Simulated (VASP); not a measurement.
Method: RPBE GGA, VASP's PBE PAW potentials (set 64) (plane waves; VASP 6.6.1). For the first row: Settings: 520 eV cut-off, 11×11×11 Γ-centred mesh, Gaussian smearing of 0.050 eV, potentials Li_sv H.

| system | energy (eV/atom) |
|---|---|
| LiH (rock salt) | -3.0099 |
| Li atom | -0.2755 |
| H atom | -1.2063 |

Atoms are spin-polarised in a large box without symmetry, with the spin fixed by Hund's rule, and may not be in the lowest state of each functional; no zero-point energy is added.

Problem. What is the cohesive energy per atom of LiH?

Solution. The references average (1×(-0.2755) + 1×(-1.2063))/2 = -0.7409 eV, so the cohesive energy is -0.7409 − (-3.0099) = 2.269 eV/atom. Measured: 2.490 eV/atom at 0 K (as given by Daniel Mejia-Rodriguez et al., Physical Review B (2018), arXiv:1807.09216; static lattice: zero-point vibration energy added).
